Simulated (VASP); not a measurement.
Set up this calculation in VASP 6.6.1, as the native input.

| Quantity | Value |
| --- | --- |
| Task | md scan |
| Functional | PBE |
| Potentials or basis | VASP PAW PBE potentials, release 64 (Ca_pv, O) |
| Cutoff | 520 eV |
| k mesh | 9 × 9 × 9 |
| Occupations | gaussian, width 0.03 eV |
| Spin | no spin polarisation |
| Mode name | optical mode at Gamma along x |
| Step ang | 0.02 |
| Start ang | -0.08 |
| Mode mass amu | 11.4344 |
| Ladder | scan |
| Ladder role | point |
| Ladder axis | k_mesh |
| Ladder value | 9 × 9 × 9 |
| Further INCAR settings | ALGO = Normal; EDIFF = 1e-07; ISYM = 0; IBRION = 0; POTIM = 1; NSW = 9 |

The structure of CaO lies in POSCAR:

```
CaO
1.0
    0.0000000000      2.4035556960      2.4035556960
    2.4035556960      0.0000000000      2.4035556960
    2.4035556960      2.4035556960      0.0000000000
Ca O
1 1
Direct
    0.0047480345     -0.0047480345     -0.0047480345
    0.4881060237      0.5118939763      0.5118939763

    0.0057060827   0.0000000000   0.0000000000
   -0.0142939173   0.0000000000   0.0000000000
```

The cell is a database's computed one.

The input as run:

INCAR

```
ALGO     = Normal         # electronic algorithm
EDIFF    = 1E-7           # SCF threshold, eV
ENCUT    = 520            # plane-wave cutoff, eV
GGA      = PE             # functional
IBRION   = 0              # ionic algorithm
ISMEAR   = 0              # smearing method
ISYM     = 0            
KPAR     = 2            
LASPH    = True           # aspherical terms in the spheres
LCHARG   = False          # write CHGCAR
LREAL    = False          # projectors in reciprocal space
LWAVE    = False          # write WAVECAR
NELMIN   = 4            
NSW      = 9              # ionic steps
POTIM    = 1              # step
PREC     = Accurate       # precision mode
SIGMA    = 0.03           # smearing width, eV
SMASS    = -2
```

KPOINTS

```
Automatic mesh
0
Gamma
  9 9 9
  0 0 0
```

Potentials or basis: VASP PAW PBE potentials, release 64 (Ca_pv, O).

The run is started by

```sh
$ cat potpaw_PBE.64/Ca_pv/POTCAR potpaw_PBE.64/O/POTCAR > POTCAR
$ mpirun -np 2 vasp_std > vasp.out
```

Run time: 2.5 min on 2 MPI ranks on AMD EPYC 9R45 96-Core Processor (Zen 5) (shared host), peak memory 0.34 GiB a rank.
